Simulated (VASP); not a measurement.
# Ca4Ta4O13 (a cell with a defect) (Microlite) in VASP: electric field gradients with PBE

Aim: the electric field gradients of Ca4Ta4O13 (a cell with a defect) (Microlite) with PBE.

Everything below comes from runs of VASP 6.6.1. Logs are shortened: lines on timing, memory, paths and dates and some standing lists are left out, and cuts for length are marked.

## 1. The cell of the first run

The cell holds a defect, 21 atoms: a = 7.333 Å, b = 7.333 Å, c = 7.333 Å, α = 60.00°, β = 60.00°, γ = 60.00°.

## 2. Electric field gradients, PBE (O vacancy, charge +2, host positions)

File INCAR:

```
SYSTEM = Ca4Ta4O13
PREC = Accurate
ENCUT = 520
EDIFF = 1E-8
ISMEAR = -1
SIGMA = 0.01
LREAL = Auto
LASPH = .True.
NELM = 100
ALGO = Fast
ISIF = 2
LWAVE = .False.
LCHARG = .False.
GGA = PE
LEFG = .True.
NELECT = 160.0
NBANDS = 97
```

File KPOINTS:

```
Automatic mesh
0
Gamma
  3 3 3
  0 0 0
```

File POSCAR:

```
Ca4Ta4O13
1.0
    0.0000000000      5.1850000000      5.1850000000
    5.1850000000      0.0000000000      5.1850000000
    5.1850000000      5.1850000000      0.0000000000
Ca Ta O
4 4 13
Direct
    0.6250000000      0.6250000000      0.6250000000
    0.1250000000      0.6250000000      0.6250000000
    0.6250000000      0.6250000000      0.1250000000
    0.6250000000      0.1250000000      0.6250000000
    0.1250000000      0.1250000000      0.1250000000
    0.6250000000      0.1250000000      0.1250000000
    0.1250000000      0.1250000000      0.6250000000
    0.1250000000      0.6250000000      0.1250000000
    0.7500000000      0.7500000000      0.7500000000
    0.8000000000      0.2000000000      0.2000000000
    0.4500000000      0.0500000000      0.4500000000
    0.2000000000      0.8000000000      0.8000000000
    0.0500000000      0.4500000000      0.0500000000
    0.2000000000      0.8000000000      0.2000000000
    0.4500000000      0.4500000000      0.0500000000
    0.8000000000      0.2000000000      0.8000000000
    0.0500000000      0.0500000000      0.4500000000
    0.4500000000      0.0500000000      0.0500000000
    0.2000000000      0.2000000000      0.8000000000
    0.0500000000      0.4500000000      0.4500000000
    0.8000000000      0.8000000000      0.2000000000
```

Potentials or basis: VASP PAW PBE potentials, release 64 (Ca_sv, Ta_pv, O).

Command:

```bash
> cat potpaw_PBE.64/Ca_sv/POTCAR potpaw_PBE.64/Ta_pv/POTCAR potpaw_PBE.64/O/POTCAR > POTCAR
> mpirun -np 1 vasp_std > vasp.out
```

OUTCAR:

```text
SYSTEM = Ca4Ta4O13
   PREC = Accurate
   ENCUT = 520
   EDIFF = 1E-8
   ISMEAR = -1
   LREAL = Auto
   LASPH = .True.
   NELM = 100
   ISIF = 2
   GGA = PE
   NELECT = 160.0

 ion  position               nearest neighbor table
   1  0.625  0.625  0.625-   9 2.25
   2  0.125  0.625  0.625-   9 2.25
   3  0.625  0.625  0.125-   9 2.25
   4  0.625  0.125  0.625-   9 2.25
   5  0.125  0.125  0.125-  10 1.99  13 1.99  14 1.99  17 1.99  18 1.99  19 1.99
   6  0.625  0.125  0.125-  10 1.99  11 1.99  16 1.99  18 1.99  15 1.99  21 1.99
   7  0.125  0.125  0.625-  11 1.99  12 1.99  16 1.99  17 1.99  19 1.99  20 1.99
   8  0.125  0.625  0.125-  12 1.99  13 1.99  14 1.99  20 1.99  15 1.99  21 1.99
   9  0.750  0.750  0.750-   1 2.25   2 2.25   3 2.25   4 2.25
  10  0.800  0.200  0.200-   5 1.99   6 1.99
  11  0.450  0.050  0.450-   6 1.99   7 1.99
  12  0.200  0.800  0.800-   7 1.99   8 1.99
  13  0.050  0.450  0.050-   5 1.99   8 1.99
  14  0.200  0.800  0.200-   5 1.99   8 1.99
  15  0.450  0.450  0.050-   6 1.99   8 1.99
  16  0.800  0.200  0.800-   6 1.99   7 1.99
  17  0.050  0.050  0.450-   5 1.99   7 1.99
  18  0.450  0.050  0.050-   5 1.99   6 1.99
  19  0.200  0.200  0.800-   5 1.99   7 1.99
  20  0.050  0.450  0.450-   7 1.99   8 1.99
  21  0.800  0.800  0.200-   6 1.99   8 1.99

  LATTYP: Found a face centered cubic cell.
 ALAT       =    10.3700000000

  Lattice vectors:

 A1 = (   0.0000000000,   5.1850000000,   5.1850000000)
 A2 = (   5.1850000000,   0.0000000000,   5.1850000000)
 A3 = (   5.1850000000,   5.1850000000,   0.0000000000)

Analysis of symmetry for initial positions (statically):
=====================================================================
 Subroutine PRICEL returns:
 Original cell was already a primitive cell.

 Routine SETGRP: Setting up the symmetry group for a
 face centered cubic supercell.

 Subroutine GETGRP returns: Found 24 space group operations
 (whereof 24 operations were pure point group operations)
 out of a pool of 48 trial point group operations.

The static configuration has the point symmetry T_d .

Analysis of symmetry for dynamics (positions and initial velocities):
=====================================================================
 Subroutine PRICEL returns:
 Original cell was already a primitive cell.

 Routine SETGRP: Setting up the symmetry group for a
 face centered cubic supercell.

 Subroutine GETGRP returns: Found 24 space group operations
 (whereof 24 operations were pure point group operations)
 out of a pool of 48 trial point group operations.

The dynamic configuration has the point symmetry T_d .

 Subroutine INISYM returns: Found 24 space group operations
 (whereof 24 operations are pure point group operations),
 and found     1 'primitive' translations

----------------------------------------------------------------------------------------

                                     Primitive cell

  volume of cell :     278.7894

  direct lattice vectors                    reciprocal lattice vectors
     0.000000000  5.185000000  5.185000000    -0.096432015  0.096432015  0.096432015
     5.185000000  0.000000000  5.185000000     0.096432015 -0.096432015  0.096432015
     5.185000000  5.185000000  0.000000000     0.096432015  0.096432015 -0.096432015

  length of vectors
     7.332697321  7.332697321  7.332697321     0.167025150  0.167025150  0.167025150

  position of ions in fractional coordinates (direct lattice)
     0.625000000  0.625000000  0.625000000
     0.125000000  0.625000000  0.625000000
     0.625000000  0.625000000  0.125000000
     0.625000000  0.125000000  0.625000000
     0.125000000  0.125000000  0.125000000
     0.625000000  0.125000000  0.125000000
[... 13 lines left out ...]
     0.050000000  0.450000000  0.450000000
     0.800000000  0.800000000  0.200000000

  ion indices of the primitive-cell ions
   primitive index   ion index
                 1           1
                 2           2
                 3           3
                 4           4
                 5           5
                 6           6
[... 13 lines left out ...]
                20          20
[... 61 lines left out ...]
   TEBEG  =    0.0;   TEEND  =   0.0 temperature during run
   PSTRESS=    0.0 pullay stress
   NELECT =     160.0000    total number of electrons
   NUPDOWN=      -1.0000    fix difference up-down
   EMIN   =  10.00;   EMAX   =-10.00  energy-range for DOS
   EFERMI =   0.00;   METHOD = LEGACY
   ISMEAR =    -1;   SIGMA  =   0.01  broadening in eV -4-tet -1-fermi 0-gaus
   EFERMI_NEDOS =   21; number of points for ismear=-14 and -15
   IALGO  =     68    algorithm
   IMIX   =      4    mixing-type and parameters
     AMIX     =   0.40;   BMIX     =  1.00
     AMIX_MAG =   1.60;   BMIX_MAG =  1.00
  volume/ion in A,a.u.               =      13.28        89.59
  Fermi-wavevector in a.u.,A,eV,Ry     =   1.360471  2.570918 25.182782  1.850882
  Thomas-Fermi vector in A             =   2.487131
   LORBIT       =      0    0 simple, 1 ext, 2 COOP (PROOUT), +10 PAW based schemes
   GGA     = PE    functional components
   LHFCALC =     F    Hartree Fock is set to
   AEXX    =    0.0000 exact exchange contribution
   IVDW    =     0    specifies the selected vdW correction
   LEPSILON=     F    determine dielectric tensor
   LRPA    =     F    only Hartree local field effects (RPA)
 non-spin polarized calculation
 RMM-DIIS sequential band-by-band and
  energy-cutoff  :      520.00
  volume of cell :      278.79
 maximum number of plane-waves:      7583
 NGX is ok and might be reduce to    54
   NGX = 27   NGY = 27   NGZ = 27

 number of electron     159.9999990 magnetization

 Free energy of the ion-electron system (eV)
  ---------------------------------------------------
  ext. energy  EPLUGINS =         0.00000000
  ---------------------------------------------------
  free energy    TOTEN  =      -190.30493060 eV

  energy without entropy =     -190.30493060  energy(sigma->0) =     -190.30493060

 E-fermi :   2.6360     XC(G=0): -10.4137

 val. band max:        2.3582116215   @ k =  -0.3333   0.3333   0.0000
 cond. band min:       4.5210340996   @ k =   0.0000   0.0000   0.0000
 fundamental gap:      2.1628224781
 Fermi energy:         2.6360234881

 k-point     1 :       0.0000    0.0000    0.0000
  band No.  band energies     occupation
      1     -35.8947      2.00000
      2     -35.8678      2.00000
      3     -35.8678      2.00000
      4     -35.8678      2.00000
      5     -31.9397      2.00000
      6     -31.8656      2.00000
[... 369 lines left out ...]
     91       7.4802      0.00000
     92       7.5526      0.00000
 [bands above 92 left out]

------------------------ aborting loop because EDIFF is reached ----------------------------------------

  FORCE on cell =-STRESS in cart. coord.  units (eV):
  Direction    XX          YY          ZZ          XY          YZ          ZX
  --------------------------------------------------------------------------------------
  -------------------------------------------------------------------------------------
  Total      -10.8198658    -10.8198658    -10.8198658      0.0000000     -0.0000000      0.0000000
  in kB      -62.1807817    -62.1807817    -62.1807817      0.0000000     -0.0000000      0.0000000
  external PRESSURE =     -62.1807817 kB  Pullay stress =       0.0000000 kB

 VOLUME and BASIS-vectors are now :
 -----------------------------------------------------------------------------
  energy-cutoff  :      520.00
  volume of cell :      278.79
      direct lattice vectors                 reciprocal lattice vectors
     0.000000000  5.185000000  5.185000000    -0.096432015  0.096432015  0.096432015
     5.185000000  0.000000000  5.185000000     0.096432015 -0.096432015  0.096432015
     5.185000000  5.185000000  0.000000000     0.096432015  0.096432015 -0.096432015

 POSITION                                       TOTAL-FORCE (eV/Angst)
 -----------------------------------------------------------------------------------
      6.48125      6.48125      6.48125         1.298052      1.298052      1.298052
      6.48125      3.88875      3.88875         1.298052     -1.298052     -1.298052
      3.88875      3.88875      6.48125        -1.298052     -1.298052      1.298052
      3.88875      6.48125      3.88875        -1.298052      1.298052     -1.298052
      1.29625      1.29625      1.29625         0.149057      0.149057      0.149057
      1.29625      3.88875      3.88875         0.149057     -0.149057     -0.149057
[... 13 lines left out ...]
      4.66650      2.59250      2.59250        -0.528658     -0.000000     -0.000000
      5.18500      5.18500      8.29600        -0.000000     -0.000000     -0.164609
 -----------------------------------------------------------------------------------
    total drift:                               -0.000000     -0.000000      0.000000

  FREE ENERGIE OF THE ION-ELECTRON SYSTEM (eV)
  ---------------------------------------------------
  free  energy   TOTEN  =      -190.3049306045 eV

  energy  without entropy=     -190.3049306045  energy(sigma->0) =     -190.30493060

 Electric field gradients (V/A^2)
---------------------------------------------------------------------
 ion       V_xx      V_yy      V_zz      V_xy      V_xz      V_yz
---------------------------------------------------------------------
   1      -0.000    -0.000     0.000    12.945    12.945    12.945
   2       0.000    -0.000    -0.000   -12.945   -12.945    12.946
   3      -0.000    -0.000     0.000    12.946   -12.945   -12.945
   4      -0.000     0.000    -0.000   -12.945    12.946   -12.945
   5      -0.000    -0.000    -0.000    89.427    89.427    89.427
   6       0.000    -0.000    -0.000   -89.427   -89.427    89.426
[... 13 lines left out ...]
  20       4.582    -2.291    -2.291     0.001     0.001    -1.700
  21      -9.364    -9.364    18.727    -7.665     0.001     0.001
---------------------------------------------------------------------

 Electric field gradients after diagonalization (V/A^2)
 (convention: |V_zz| > |V_xx| > |V_yy|)
----------------------------------------------------------------------
 ion       V_xx      V_yy      V_zz     asymmetry (V_yy - V_xx)/ V_zz
----------------------------------------------------------------------
   1     -12.945   -12.945    25.891       0.000
   2     -12.946   -12.945    25.891       0.000
   3     -12.946   -12.945    25.891       0.000
   4     -12.946   -12.945    25.891       0.000
   5     -89.427   -89.427   178.853       0.000
   6     -89.427   -89.426   178.853       0.000
[... 13 lines left out ...]
  20      -3.991    -0.591     4.582       0.742
  21     -17.029    -1.699    18.727       0.819
----------------------------------------------------------------------

           NMR quadrupolar parameters

 Cq : quadrupolar parameter    Cq=e*Q*V_zz/h
 eta: asymmetry parameters     (V_yy - V_xx)/ V_zz
 Q  : nuclear electric quadrupole moment in mb (millibarn)
----------------------------------------------------------------------
 ion       Cq(MHz)       eta       Q (mb)
----------------------------------------------------------------------
   1       0.063       0.000       1.000
   2       0.063       0.000       1.000
   3       0.063       0.000       1.000
   4       0.063       0.000       1.000
   5       0.432       0.000       1.000
   6       0.432       0.000       1.000
[... 13 lines left out ...]
  20       0.011       0.742       1.000
  21       0.045       0.819       1.000
----------------------------------------------------------------------
```

Wall time 13 min (1 thread of Intel Xeon Platinum 8375C at 2.90GHz (Ice Lake), shared host); peak memory 0.45 GiB.

What came out:

- Free energy: -190.3049 eV
- Largest force: 2.248 eV/Å
- Band gap on the k mesh: 2.16 eV, indirect (least direct gap 2.24 eV)

Forces in eV/Å, atoms in the order of the input:
```
Ca   1.298  1.298  1.298
Ca   1.298 -1.298 -1.298
Ca  -1.298 -1.298  1.298
Ca  -1.298  1.298 -1.298
Ta   0.149  0.149  0.149
Ta   0.149 -0.149 -0.149
Ta  -0.149 -0.149  0.149
Ta  -0.149  0.149 -0.149
O    0.000  0.000  0.000
O    0.165  0.000  0.000
O    0.000 -0.529  0.000
O   -0.165  0.000  0.000
O    0.000  0.529  0.000
O    0.000  0.165  0.000
O    0.000  0.000 -0.529
O    0.000 -0.165  0.000
O    0.000  0.000  0.529
O    0.529  0.000  0.000
O    0.000  0.000  0.165
O   -0.529  0.000  0.000
O    0.000  0.000 -0.165
```

Electric field gradients, principal values (V/Å²):
| atom | Vxx | Vyy | Vzz |
| --- | --- | --- | --- |
| 1 Ca | -12.945 | -12.945 | 25.891 |
| 2 Ca | -12.945 | -12.946 | 25.891 |
| 3 Ca | -12.945 | -12.946 | 25.891 |
| 4 Ca | -12.945 | -12.946 | 25.891 |
| 5 Ta | -89.427 | -89.427 | 178.853 |
| 6 Ta | -89.426 | -89.427 | 178.853 |
| 7 Ta | -89.426 | -89.427 | 178.853 |
| 8 Ta | -89.426 | -89.427 | 178.853 |
| 9 O | 0.000 | 0.000 | 0.001 |
| 10 O | -1.697 | -17.030 | 18.727 |
| 11 O | -0.591 | -3.991 | 4.582 |
| 12 O | -1.699 | -17.029 | 18.727 |
| 13 O | -0.590 | -3.992 | 4.582 |
| 14 O | -1.697 | -17.030 | 18.727 |
| 15 O | -0.591 | -3.991 | 4.582 |
| 16 O | -1.699 | -17.029 | 18.727 |
| 17 O | -0.590 | -3.992 | 4.582 |
| 18 O | -0.590 | -3.992 | 4.582 |
| 19 O | -1.697 | -17.030 | 18.727 |
| 20 O | -0.591 | -3.991 | 4.582 |
| 21 O | -1.699 | -17.029 | 18.727 |

Caveat: the cell carries a net charge on a neutralising background, which shifts energy and pressure; the cell is charged against a uniform background, so pressure and absolute levels hang on convention; spin-orbit coupling is left out, which moves the levels of the heavy elements.
